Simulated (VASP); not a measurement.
# TePb2Se (R-3m) in VASP: a series of runs

Aim: see how the results for TePb2Se move with the level of theory and the settings. Levels: PBEsol, LDA. Tasks: single point.

All numbers are computed with VASP 6.6.1; they aren't measurements. Logs are shortened: lines on timing, memory, paths and dates and some standing lists are left out, and cuts for length are marked.

### Step 1. The cell of the first run

It takes space group R-3m (No. 166, trigonal). The conventional cell has a = 4.494 Å, b = 4.494 Å, c = 22.005 Å, α = 90.00°, β = 90.00°, γ = 120.00°. Within 4.1 Å of Pb (site symmetry 3m) lie 3 Se at 3.11 Å and 3 Te at 3.25 Å. Within 4.3 Å of Te (site symmetry -3m) lie 6 Pb at 3.25 Å. Se (site symmetry -3m) has 6 Pb at 3.11 Å within 4.1 Å.

### Step 2. Single point, PBEsol

Input file INCAR:

```
PREC = Accurate ; ENCUT = 500
EDIFF = 1E-6 ; ISMEAR = -1
SIGMA = 0.05 ; LREAL = F
LASPH = T ; NELM = 120
ALGO = Normal ; ISIF = 2
LWAVE = F ; LCHARG = T
GGA = PS ; LELF = T
LVHAR = T ; NBANDS = 28
GGA_COMPAT = F
```

Input file KPOINTS:

```
Automatic mesh
0
Gamma
  7 7 7
```

Input file POSCAR:

```
TePb2Se
1.0
    2.2470990907      1.2973632649      7.3349964561
   -2.2470990907      1.2973632649      7.3349964561
    0.0000000000     -2.5947265298      7.3349964561
Pb Te Se
2 1 1
Direct
    0.2553026300      0.2553026300      0.2553026300
    0.7446973700      0.7446973700      0.7446973700
    0.5000000000      0.5000000000      0.5000000000
    0.0000000000      0.0000000000      0.0000000000
```

Potentials or basis: VASP PAW PBE potentials, release 64 (Pb_d, Te, Se).

The run is started by

```bash
cat potpaw_PBE.64/Pb_d/POTCAR potpaw_PBE.64/Te/POTCAR potpaw_PBE.64/Se/POTCAR > POTCAR
mpirun -np 1 vasp_std > vasp.out
```

OUTCAR:

```text
PREC = Accurate
   ENCUT = 500
   EDIFF = 1E-6
   ISMEAR = -1
   LREAL = F
   LASPH = T
   NELM = 120
   ISIF = 2
   GGA = PS

 ion  position               nearest neighbor table
   1  0.255  0.255  0.255-   4 3.11   4 3.11   4 3.11   3 3.25   3 3.25   3 3.25
   2  0.745  0.745  0.745-   4 3.11   4 3.11   4 3.11   3 3.25   3 3.25   3 3.25
   3  0.500  0.500  0.500-   1 3.25   2 3.25   1 3.25   1 3.25   2 3.25   2 3.25
   4  0.000  0.000  0.000-   2 3.11   1 3.11   2 3.11   2 3.11   1 3.11   1 3.11

  LATTYP: Found a trigonal (rhomboedric) cell.
 ALAT       =     7.7804099362
 COS(alpha) =     0.8331717923

  Lattice vectors:

 A1 = (   2.2470990907,   1.2973632649,   7.3349964561)
 A2 = (  -2.2470990907,   1.2973632649,   7.3349964561)
 A3 = (   0.0000000000,  -2.5947265298,   7.3349964561)

Analysis of symmetry for initial positions (statically):
=====================================================================
 Subroutine PRICEL returns:
 Original cell was already a primitive cell.

 Routine SETGRP: Setting up the symmetry group for a
 trigonal (rhombohedral) supercell.

 Subroutine GETGRP returns: Found 12 space group operations
 (whereof 12 operations were pure point group operations)
 out of a pool of 12 trial point group operations.

The static configuration has the point symmetry D_3d.

Analysis of symmetry for dynamics (positions and initial velocities):
=====================================================================
 Subroutine PRICEL returns:
 Original cell was already a primitive cell.

 Routine SETGRP: Setting up the symmetry group for a
 trigonal (rhombohedral) supercell.

 Subroutine GETGRP returns: Found 12 space group operations
 (whereof 12 operations were pure point group operations)
 out of a pool of 12 trial point group operations.

The dynamic configuration has the point symmetry D_3d.

 Subroutine INISYM returns: Found 12 space group operations
 (whereof 12 operations are pure point group operations),
 and found     1 'primitive' translations

----------------------------------------------------------------------------------------

                                     Primitive cell

  volume of cell :     128.3025

  direct lattice vectors                    reciprocal lattice vectors
     2.247099091  1.297363265  7.334996456     0.222509102  0.128465690  0.045444239
    -2.247099091  1.297363265  7.334996456    -0.222509102  0.128465690  0.045444239
     0.000000000 -2.594726530  7.334996456     0.000000000 -0.256931379  0.045444239

  length of vectors
     7.780409936  7.780409936  7.780409936     0.260919360  0.260919360  0.260919360

  position of ions in fractional coordinates (direct lattice)
     0.255302630  0.255302630  0.255302630
     0.744697370  0.744697370  0.744697370
     0.500000000  0.500000000  0.500000000
     0.000000000  0.000000000  0.000000000

  ion indices of the primitive-cell ions
   primitive index   ion index
                 1           1
                 2           2
                 3           3
                 4           4

----------------------------------------------------------------------------------------

 KPOINTS: Automatic mesh

Automatic generation of k-mesh.
 Grid dimensions read from file:
 generate k-points for:    7    7    7

 Generating k-lattice:

  Cartesian coordinates                     Fractional coordinates (reciprocal lattice)
     0.031787015  0.018352241  0.006492034     0.142857143  0.000000000 -0.000000000
    -0.031787015  0.018352241  0.006492034     0.000000000  0.142857143 -0.000000000
     0.000000000 -0.036704483  0.006492034    -0.000000000 -0.000000000  0.142857143

  Length of vectors
     0.037274194  0.037274194  0.037274194

  Shift w.r.t. Gamma in fractional coordinates (k-lattice)
     0.000000000  0.000000000  0.000000000

 Subroutine IBZKPT returns following result:
 ===========================================

 Found     44 irreducible k-points:

 Following reciprocal coordinates:
            Coordinates               Weight
  0.000000  0.000000  0.000000      1.000000
  0.142857  0.000000  0.000000      6.000000
  0.285714  0.000000  0.000000      6.000000
  0.428571  0.000000  0.000000      6.000000
  0.142857  0.142857  0.000000      6.000000
  0.285714  0.142857  0.000000     12.000000
[... 16 lines left out ...]
  0.285714  0.285714  0.142857      6.000000
  0.428571  0.285714  0.142857     12.000000
 [... further k-points ...]
   k-points           NKPTS =     44   k-points in BZ     NKDIM =     44   number of bands    NBANDS=     28
   number of dos      NEDOS =    301   number of ions     NIONS =      4
   total plane-waves  NPLWV = 216000
   dimension x,y,z NGX =    60 NGY =   60 NGZ =   60
   dimension x,y,z NGXF=   120 NGYF=  120 NGZF=  120
   ions per type =               2   1   1
   NGX,Y,Z   is equivalent  to a cutoff of  12.82, 12.82, 12.82 a.u.
   NGXF,Y,Z  is equivalent  to a cutoff of  25.64, 25.64, 25.64 a.u.
 SYSTEM =  unknown system
   PREC   = accura    normal or accurate (medium, high low for compatibility)
   ISTART =      0    job   : 0-new  1-cont  2-samecut
   ICHARG =      2    charge: 1-file 2-atom 10-const
   ISPIN  =      1    spin polarized calculation?
   LNONCOLLINEAR =      F non collinear calculations
   LSORBIT =      F    spin-orbit coupling
   LASPH  =      T    aspherical Exc in radial PAW
   ENCUT  =  500.0 eV  36.75 Ry    6.06 a.u.  14.19 14.19 14.19*2*pi/ulx,y,z
   NELM   =    120;   NELMIN=  2; NELMDL= -5     # of ELM steps
   EDIFF  = 0.1E-05   stopping-criterion for ELM
   LREAL  =      F    real-space projection
   EDIFFG = 0.1E-04   stopping-criterion for IOM
   NSW    =      0    number of steps for IOM
   IBRION =     -1    ionic relax: 0-MD 1-quasi-New 2-CG
   NFREE  =      0    steps in history (QN), initial steepest desc. (CG)
   ISIF   =      2    stress and relaxation
   ISYM   =      2    0-nonsym 1-usesym 2-fastsym
   POTIM  = 0.5000    time-step for ionic-motion
   TEBEG  =    0.0;   TEEND  =   0.0 temperature during run
   PSTRESS=    0.0 pullay stress
   NELECT =      40.0000    total number of electrons
   NUPDOWN=      -1.0000    fix difference up-down
   EMIN   =  10.00;   EMAX   =-10.00  energy-range for DOS
   EFERMI =   0.00;   METHOD = LEGACY
   ISMEAR =    -1;   SIGMA  =   0.05  broadening in eV -4-tet -1-fermi 0-gaus
   EFERMI_NEDOS =   21; number of points for ismear=-14 and -15
   IALGO  =     38    algorithm
   IMIX   =      4    mixing-type and parameters
     AMIX     =   0.40;   BMIX     =  1.00
     AMIX_MAG =   1.60;   BMIX_MAG =  1.00
  volume/ion in A,a.u.               =      32.08       216.46
  Fermi-wavevector in a.u.,A,eV,Ry     =   1.110069  2.097726 16.765812  1.232252
  Thomas-Fermi vector in A             =   2.246616
   LORBIT       =      0    0 simple, 1 ext, 2 COOP (PROOUT), +10 PAW based schemes
   GGA     = PS    functional components
   LHFCALC =     F    Hartree Fock is set to
   AEXX    =    0.0000 exact exchange contribution
   IVDW    =     0    specifies the selected vdW correction
   LEPSILON=     F    determine dielectric tensor
   LRPA    =     F    only Hartree local field effects (RPA)
 non-spin polarized calculation
  energy-cutoff  :      500.00
  volume of cell :      128.30
 maximum number of plane-waves:      3278
 NGX is ok and might be reduce to    60
   NGX = 29   NGY = 29   NGZ = 29

 number of electron      39.9999999 magnetization

 Free energy of the ion-electron system (eV)
  ---------------------------------------------------
  ext. energy  EPLUGINS =         0.00000000
  ---------------------------------------------------
  free energy    TOTEN  =       -17.12484609 eV

  energy without entropy =      -17.12482688  energy(sigma->0) =      -17.12483648

 E-fermi :   5.1183     XC(G=0):  -9.4641

 val. band max:        4.8248927467   @ k =   0.0000   0.0000   0.0000
 cond. band min:       5.4038655754   @ k =   0.0000   0.0000   0.0000
 fundamental gap:      0.5789728287
 Fermi energy:         5.1183244172

 k-point     1 :       0.0000    0.0000    0.0000
  band No.  band energies     occupation
      1     -11.8041      2.00000
      2     -11.8041      2.00000
      3     -11.7872      2.00000
      4     -11.7872      2.00000
      5     -11.7841      2.00000
      6     -11.7841      2.00000
[... 20 lines left out ...]
     27      10.9422      0.00000
     28      10.9985      0.00000

 k-point     2 :       0.1429    0.0000    0.0000
  band No.  band energies     occupation
      1     -11.8128      2.00000
      2     -11.8000      2.00000
      3     -11.7916      2.00000
      4     -11.7876      2.00000
      5     -11.7856      2.00000
      6     -11.7802      2.00000
[... 20 lines left out ...]
     27      10.4305      0.00000
     28      11.4727      0.00000

 k-point     3 :       0.2857    0.0000    0.0000
  band No.  band energies     occupation
      1     -11.8317      2.00000
      2     -11.8045      2.00000
      3     -11.7939      2.00000
      4     -11.7877      2.00000
      5     -11.7865      2.00000
      6     -11.7759      2.00000
[... 20 lines left out ...]
     27      10.0416      0.00000
     28      11.6077      0.00000

 k-point     4 :       0.4286    0.0000    0.0000
  band No.  band energies     occupation
      1     -11.8442      2.00000
      2     -11.8182      2.00000
      3     -11.7933      2.00000
      4     -11.7888      2.00000
      5     -11.7832      2.00000
      6     -11.7793      2.00000
[... 20 lines left out ...]
     27      10.0783      0.00000
     28      10.7519      0.00000

 k-point     5 :       0.1429    0.1429    0.0000
  band No.  band energies     occupation
      1     -11.8146      2.00000
      2     -11.7982      2.00000
      3     -11.7902      2.00000
      4     -11.7895      2.00000
      5     -11.7848      2.00000
      6     -11.7804      2.00000
[... 20 lines left out ...]
     27      10.7899      0.00000
     28      11.2721      0.00000

 k-point     6 :       0.2857    0.1429    0.0000
  band No.  band energies     occupation
      1     -11.8277      2.00000
      2     -11.8002      2.00000
      3     -11.7926      2.00000
      4     -11.7897      2.00000
      5     -11.7853      2.00000
      6     -11.7797      2.00000
[... 463 lines left out ...]
      5     -11.7807      2.00000
      6     -11.7801      2.00000
[... 20 lines left out ...]
     27      10.4270      0.00000
     28      11.0535      0.00000

 k-point    22 :      -0.1429    0.1429    0.1429
  band No.  band energies     occupation
      1     -11.8378      2.00000
      2     -11.7987      2.00000
      3     -11.7951      2.00000
      4     -11.7869      2.00000
      5     -11.7867      2.00000
      6     -11.7794      2.00000
[... 20 lines left out ...]
     27      10.5480      0.00000
     28      10.9220      0.00000

 k-point    23 :       0.2857    0.2857    0.1429
  band No.  band energies     occupation
      1     -11.8143      2.00000
      2     -11.7960      2.00000
      3     -11.7916      2.00000
      4     -11.7898      2.00000
      5     -11.7852      2.00000
      6     -11.7808      2.00000
[... 20 lines left out ...]
     27      10.7287      0.00000
     28      10.9645      0.00000

 k-point    24 :       0.4286    0.2857    0.1429
  band No.  band energies     occupation
      1     -11.8257      2.00000
      2     -11.8061      2.00000
      3     -11.7908      2.00000
      4     -11.7879      2.00000
      5     -11.7865      2.00000
      6     -11.7822      2.00000
[... 20 lines left out ...]
     27      10.0401      0.00000
     28      10.8685      0.00000

 [... further k-points ...]

------------------------ aborting loop because EDIFF is reached ----------------------------------------

  FORCE on cell =-STRESS in cart. coord.  units (eV):
  Direction    XX          YY          ZZ          XY          YZ          ZX
  --------------------------------------------------------------------------------------
  -------------------------------------------------------------------------------------
  Total       -1.4607845     -1.4607845     -1.4443416     -0.0000000      0.0000000      0.0000000
  in kB      -18.2415505    -18.2415505    -18.0362205     -0.0000000      0.0000000      0.0000000
  external PRESSURE =     -18.1731072 kB  Pullay stress =       0.0000000 kB

 VOLUME and BASIS-vectors are now :
 -----------------------------------------------------------------------------
  energy-cutoff  :      500.00
  volume of cell :      128.30
      direct lattice vectors                 reciprocal lattice vectors
     2.247099091  1.297363265  7.334996456     0.222509102  0.128465690  0.045444239
    -2.247099091  1.297363265  7.334996456    -0.222509102  0.128465690  0.045444239
     0.000000000 -2.594726530  7.334996456     0.000000000 -0.256931379  0.045444239

 POSITION                                       TOTAL-FORCE (eV/Angst)
 -----------------------------------------------------------------------------------
      0.00000      0.00000      5.61793        -0.000000     -0.000000      0.021696
      0.00000      0.00000     16.38706        -0.000000     -0.000000     -0.021696
      0.00000      0.00000     11.00249         0.000000      0.000000      0.000000
      0.00000      0.00000      0.00000        -0.000000      0.000000      0.000000
 -----------------------------------------------------------------------------------
    total drift:                               -0.000000     -0.000000     -0.000000

  FREE ENERGIE OF THE ION-ELECTRON SYSTEM (eV)
  ---------------------------------------------------
  free  energy   TOTEN  =       -17.1248460895 eV

  energy  without entropy=      -17.1248268753  energy(sigma->0) =      -17.12483648
```

Wall time 14 min (1 thread of Intel Xeon 8259CL, shared host); peak memory 0.56 GiB.

What came out:

| Property | Result |
| --- | --- |
| Free energy | -17.1248 eV |
| Pressure | -1.8 GPa |
| Largest force | 0.022 eV/Å |
| Band gap on the k mesh | 0.58 eV |

Forces on the atoms (eV/Å):
```
Pb   0.000  0.000  0.022
Pb   0.000  0.000 -0.022
Te   0.000  0.000  0.000
Se   0.000  0.000  0.000
```

Caveat: the PAW data sets were made with another functional, which shifts forces and pressure a little; spin-orbit coupling is left out, which moves the levels of the heavy elements.

[end of part 1 of 2]
